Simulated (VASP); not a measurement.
# GdLuAl4 (F-43m) in VASP: single point with PBEsol

Aim: the single point of GdLuAl4 with PBEsol.

Program: VASP 6.6.1. These are calculated values, not measurements. Logs are shortened: lines on timing, memory, paths and dates and some standing lists are left out, and cuts for length are marked.

### 1 The cell of the first run

It takes space group F-43m (No. 216, cubic). Conventional cell: a = 7.754 Å, b = 7.754 Å, c = 7.754 Å, α = 90.00°, β = 90.00°, γ = 90.00°. Al (site symmetry 3m) has 6 Al at 2.74 Å and 3 Lu at 3.21 Å and 3 Gd at 3.21 Å within 3.6 Å. Gd (site symmetry -43m) has 12 Al at 3.21 Å and 4 Lu at 3.36 Å within 4.2 Å. Lu (site symmetry -43m) has 12 Al at 3.21 Å and 4 Gd at 3.36 Å within 4.2 Å.

### 2 Single point, PBEsol, collinear spin, ferromagnetic start

Contents of INCAR:

```
PREC     = Accurate       # precision mode
ENCUT    = 520            # plane-wave cutoff, eV
EDIFF    = 1E-7           # SCF threshold, eV
ISMEAR   = 0              # smearing method
SIGMA    = 0.05           # smearing width, eV
LREAL    = False          # projectors in reciprocal space
LASPH    = True           # aspherical terms in the spheres
NELM     = 150            # most SCF steps
ALGO     = Normal         # electronic algorithm
ISIF     = 2              # what is computed and relaxed
LWAVE    = False          # write WAVECAR
LCHARG   = False          # write CHGCAR
ISPIN    = 2              # spin polarisation
MAGMOM   = 0 0 0 0 7.86 0 # initial moments
LORBIT   = 11             # projections on sites
LMAXMIX  = 6              # l up to which the mixer works
GGA      = PS             # functional
NBANDS   = 40             # bands
```

Contents of KPOINTS:

```
Automatic mesh
0
Gamma
  8 8 8
```

Contents of POSCAR:

```
GdLuAl4
1.0
    0.0000000000      3.8768248818      3.8768248818
    3.8768248818      0.0000000000      3.8768248818
    3.8768248818      3.8768248818      0.0000000000
Al Gd Lu
4 1 1
Direct
    0.6251003823      0.1246988530      0.6251003823
    0.6251003823      0.6251003823      0.1246988530
    0.6251003823      0.6251003823      0.6251003823
    0.1246988530      0.6251003823      0.6251003823
    0.2500000000      0.2500000000      0.2500000000
    0.0000000000      0.0000000000      0.0000000000
```

Potentials or basis: VASP PAW PBE potentials, release 64 (Al, Gd, Lu).

On the command line:

```
> cat potpaw_PBE.64/Al/POTCAR potpaw_PBE.64/Gd/POTCAR potpaw_PBE.64/Lu/POTCAR > POTCAR
> mpirun -np 1 vasp_std > vasp.out
```

OUTCAR:

```text
PREC = Accurate
   ENCUT = 520
   EDIFF = 1E-7
   ISMEAR = 0
   LREAL = False
   LASPH = True
   NELM = 150
   ISIF = 2
   ISPIN = 2
   LORBIT = 11
   GGA = PS

 ion  position               nearest neighbor table
   1  0.625  0.125  0.625-   2 2.74   3 2.74   4 2.74   2 2.74   3 2.74   4 2.74   6 3.21   6 3.21
                             6 3.21   5 3.21   5 3.21   5 3.21
   2  0.625  0.625  0.125-   1 2.74   3 2.74   4 2.74   3 2.74   1 2.74   4 2.74   6 3.21   6 3.21
                             6 3.21   5 3.21   5 3.21   5 3.21
   3  0.625  0.625  0.625-   1 2.74   2 2.74   4 2.74   2 2.74   1 2.74   4 2.74   6 3.21   6 3.21
                             6 3.21   5 3.21   5 3.21   5 3.21
   4  0.125  0.625  0.625-   1 2.74   2 2.74   3 2.74   3 2.74   2 2.74   1 2.74   6 3.21   6 3.21
                             6 3.21   5 3.21   5 3.21   5 3.21
   5  0.250  0.250  0.250-   1 3.21   2 3.21   4 3.21   3 3.21   3 3.21   3 3.21   2 3.21   1 3.21
                             2 3.21   4 3.21   4 3.21   1 3.21   6 3.36   6 3.36   6 3.36   6 3.36
   6  0.000  0.000  0.000-   1 3.21   2 3.21   2 3.21   4 3.21   1 3.21   4 3.21   3 3.21   3 3.21
                             3 3.21   1 3.21   4 3.21   2 3.21   5 3.36   5 3.36   5 3.36   5 3.36

  LATTYP: Found a face centered cubic cell.
 ALAT       =     7.7536497636

  Lattice vectors:

 A1 = (   0.0000000000,   3.8768248818,   3.8768248818)
 A2 = (   3.8768248818,   0.0000000000,   3.8768248818)
 A3 = (   3.8768248818,   3.8768248818,   0.0000000000)

Analysis of symmetry for initial positions (statically):
=====================================================================
 Subroutine PRICEL returns:
 Original cell was already a primitive cell.

 Routine SETGRP: Setting up the symmetry group for a
 face centered cubic supercell.

 Subroutine GETGRP returns: Found 24 space group operations
 (whereof 24 operations were pure point group operations)
 out of a pool of 48 trial point group operations.

The static configuration has the point symmetry T_d .

Analysis of symmetry for dynamics (positions and initial velocities):
=====================================================================
 Subroutine PRICEL returns:
 Original cell was already a primitive cell.

 Routine SETGRP: Setting up the symmetry group for a
 face centered cubic supercell.

 Subroutine GETGRP returns: Found 24 space group operations
 (whereof 24 operations were pure point group operations)
 out of a pool of 48 trial point group operations.

The dynamic configuration has the point symmetry T_d .

Analysis of structural, dynamic, and magnetic symmetry:
=====================================================================
 Subroutine PRICEL returns:
 Original cell was already a primitive cell.

 Routine SETGRP: Setting up the symmetry group for a
 face centered cubic supercell.

 Subroutine GETGRP returns: Found 24 space group operations
 (whereof 24 operations were pure point group operations)
 out of a pool of 48 trial point group operations.

The overall configuration has the point symmetry T_d .

 Subroutine INISYM returns: Found 24 space group operations
 (whereof 24 operations are pure point group operations),
 and found     1 'primitive' translations

----------------------------------------------------------------------------------------

                                     Primitive cell

  volume of cell :     116.5356

  direct lattice vectors                    reciprocal lattice vectors
     0.000000000  3.876824882  3.876824882    -0.128971521  0.128971521  0.128971521
     3.876824882  0.000000000  3.876824882     0.128971521 -0.128971521  0.128971521
     3.876824882  3.876824882  0.000000000     0.128971521  0.128971521 -0.128971521

  length of vectors
     5.482658327  5.482658327  5.482658327     0.223385226  0.223385226  0.223385226

  position of ions in fractional coordinates (direct lattice)
     0.625100382  0.124698853  0.625100382
     0.625100382  0.625100382  0.124698853
     0.625100382  0.625100382  0.625100382
[... 66 lines left out ...]
   k-points           NKPTS =     29   k-points in BZ     NKDIM =     29   number of bands    NBANDS=     40
   number of dos      NEDOS =    301   number of ions     NIONS =      6
   total plane-waves  NPLWV =  74088
   dimension x,y,z NGX =    42 NGY =   42 NGZ =   42
   dimension x,y,z NGXF=    84 NGYF=   84 NGZF=   84
   ions per type =               4   1   1
   NGX,Y,Z   is equivalent  to a cutoff of  12.74, 12.74, 12.74 a.u.
   NGXF,Y,Z  is equivalent  to a cutoff of  25.47, 25.47, 25.47 a.u.
 SYSTEM =  unknown system
   PREC   = accura    normal or accurate (medium, high low for compatibility)
   ISTART =      0    job   : 0-new  1-cont  2-samecut
   ICHARG =      2    charge: 1-file 2-atom 10-const
   ISPIN  =      2    spin polarized calculation?
   LNONCOLLINEAR =      F non collinear calculations
   LSORBIT =      F    spin-orbit coupling
   LASPH  =      T    aspherical Exc in radial PAW
   ENCUT  =  520.0 eV  38.22 Ry    6.18 a.u.  10.19 10.19 10.19*2*pi/ulx,y,z
   NELM   =    150;   NELMIN=  2; NELMDL= -5     # of ELM steps
   EDIFF  = 0.1E-06   stopping-criterion for ELM
   LREAL  =      F    real-space projection
   EDIFFG = 0.1E-05   stopping-criterion for IOM
   NSW    =      0    number of steps for IOM
   IBRION =     -1    ionic relax: 0-MD 1-quasi-New 2-CG
   NFREE  =      0    steps in history (QN), initial steepest desc. (CG)
   ISIF   =      2    stress and relaxation
   ISYM   =      2    0-nonsym 1-usesym 2-fastsym
   POTIM  = 0.5000    time-step for ionic-motion
   TEBEG  =    0.0;   TEEND  =   0.0 temperature during run
   PSTRESS=    0.0 pullay stress
   NELECT =      55.0000    total number of electrons
   NUPDOWN=      -1.0000    fix difference up-down
   EMIN   =  10.00;   EMAX   =-10.00  energy-range for DOS
   EFERMI =   0.00;   METHOD = LEGACY
   ISMEAR =     0;   SIGMA  =   0.05  broadening in eV -4-tet -1-fermi 0-gaus
   EFERMI_NEDOS =   21; number of points for ismear=-14 and -15
   IALGO  =     38    algorithm
   IMIX   =      4    mixing-type and parameters
     AMIX     =   0.40;   BMIX     =  1.00
     AMIX_MAG =   1.60;   BMIX_MAG =  1.00
  volume/ion in A,a.u.               =      19.42       131.07
  Fermi-wavevector in a.u.,A,eV,Ry     =   1.274607  2.408657 22.104329  1.624622
  Thomas-Fermi vector in A             =   2.407365
   LORBIT       =     11    0 simple, 1 ext, 2 COOP (PROOUT), +10 PAW based schemes
   GGA     = PS    functional components
   LHFCALC =     F    Hartree Fock is set to
   AEXX    =    0.0000 exact exchange contribution
   IVDW    =     0    specifies the selected vdW correction
   LEPSILON=     F    determine dielectric tensor
   LRPA    =     F    only Hartree local field effects (RPA)
 spin polarized calculation
 Gauss-broadening in eV      SIGMA  =   0.05
  energy-cutoff  :      520.00
  volume of cell :      116.54
 maximum number of plane-waves:      3156
 NGX is ok and might be reduce to    42
   NGX = 21   NGY = 21   NGZ = 21

 number of electron      54.9999994 magnetization       7.6557456

 Free energy of the ion-electron system (eV)
  ---------------------------------------------------
  ext. energy  EPLUGINS =         0.00000000
  ---------------------------------------------------
  free energy    TOTEN  =       -36.41539324 eV

  energy without entropy =      -36.41152215  energy(sigma->0) =      -36.41345769

 E-fermi :   5.7850     XC(G=0): -10.7709

 val. band max:        5.7608834469   @ k =   0.3750   0.0000   0.0000
 cond. band min:       5.7936927978   @ k =  -0.3750   0.1250   0.0000
 fundamental gap:      0.0328093509
 Fermi energy:         5.7849589615

 spin component 1

 k-point     1 :       0.0000    0.0000    0.0000
  band No.  band energies     occupation
      1     -50.2324      1.00000
      2     -38.9139      1.00000
      3     -20.9311      1.00000
      4     -20.9310      1.00000
      5     -20.9310      1.00000
      6     -16.3703      1.00000
[... 997 lines left out ...]
     38       9.3959      0.00000
     39       9.9606      0.00000

 [... further k-points ...]

 spin component 2

 k-point     1 :       0.0000    0.0000    0.0000
  band No.  band energies     occupation
      1     -50.2038      1.00000
      2     -35.7269      1.00000
      3     -20.8859      1.00000
      4     -20.8859      1.00000
      5     -20.8859      1.00000
      6     -14.0833      1.00000
[... 997 lines left out ...]
     38       9.8683      0.00000
     39      10.3430      0.00000

 [... further k-points ...]

 [bands above 39 left out]

------------------------ aborting loop because EDIFF is reached ----------------------------------------

  FORCE on cell =-STRESS in cart. coord.  units (eV):
  Direction    XX          YY          ZZ          XY          YZ          ZX
  --------------------------------------------------------------------------------------
  -------------------------------------------------------------------------------------
  Total        0.0825477      0.0825477      0.0825477     -0.0000000      0.0000000     -0.0000000
  in kB        1.1348988      1.1348988      1.1348988     -0.0000000      0.0000000     -0.0000000
  external PRESSURE =       1.1348988 kB  Pullay stress =       0.0000000 kB

 VOLUME and BASIS-vectors are now :
 -----------------------------------------------------------------------------
  energy-cutoff  :      520.00
  volume of cell :      116.54
      direct lattice vectors                 reciprocal lattice vectors
     0.000000000  3.876824882  3.876824882    -0.128971521  0.128971521  0.128971521
     3.876824882  0.000000000  3.876824882     0.128971521 -0.128971521  0.128971521
     3.876824882  3.876824882  0.000000000     0.128971521  0.128971521 -0.128971521

 POSITION                                       TOTAL-FORCE (eV/Angst)
 -----------------------------------------------------------------------------------
      2.90684      4.84681      2.90684         0.000311     -0.000311      0.000311
      2.90684      2.90684      4.84681         0.000311      0.000311     -0.000311
      4.84681      4.84681      4.84681        -0.000311     -0.000311     -0.000311
      4.84681      2.90684      2.90684        -0.000311      0.000311      0.000311
      1.93841      1.93841      1.93841        -0.000000     -0.000000     -0.000000
      0.00000      0.00000      0.00000        -0.000000     -0.000000     -0.000000
 -----------------------------------------------------------------------------------
    total drift:                                0.000000      0.000000     -0.000001

  FREE ENERGIE OF THE ION-ELECTRON SYSTEM (eV)
  ---------------------------------------------------
  free  energy   TOTEN  =       -36.4153932373 eV

  energy  without entropy=      -36.4115221488  energy(sigma->0) =      -36.41345769

 total charge

# of ion       s       p       d       f       tot
--------------------------------------------------
    1        0.413   0.395   0.000   0.000   0.808
    2        0.413   0.395   0.000   0.000   0.808
    3        0.413   0.395   0.000   0.000   0.808
    4        0.413   0.395   0.000   0.000   0.808
    5        2.040   5.580   0.652   6.973  15.245
    6        2.268   6.064   0.913  13.962  23.207
--------------------------------------------------
tot          5.962  13.223   1.565  20.935  41.685

 magnetization (x)

# of ion       s       p       d       f       tot
--------------------------------------------------
    1       -0.006   0.004   0.000   0.000  -0.001
    2       -0.006   0.004   0.000   0.000  -0.001
    3       -0.006   0.004   0.000   0.000  -0.001
    4       -0.006   0.004   0.000   0.000  -0.001
    5        0.003  -0.057   0.188   6.802   6.935
    6        0.005   0.011   0.071   0.002   0.090
--------------------------------------------------
tot         -0.014  -0.029   0.259   6.804   7.019
```

Run time: 35 min. Hardware: 1 thread of AMD EPYC 7R13, shared host; peak memory 0.5 GiB.

What came out:

```
Free energy                                           : -36.4154 eV
Pressure                                              : 0.1 GPa
Net moment                                            : 7.66 μB per cell
Site moments                                          : Al -0.00; Gd +6.93; Lu +0.09 μB
Valence electrons inside the program's atomic spheres : Al 0.81; Gd 15.24; Lu 23.21
```

Caveat: the PAW data sets were made with another functional, which shifts forces and pressure a little; spin-orbit coupling is left out, which moves the levels of the heavy elements; semilocal functionals describe open f shells poorly, which spoils levels, moments and volumes. The state reached can hang on the start; a lower one may exist.
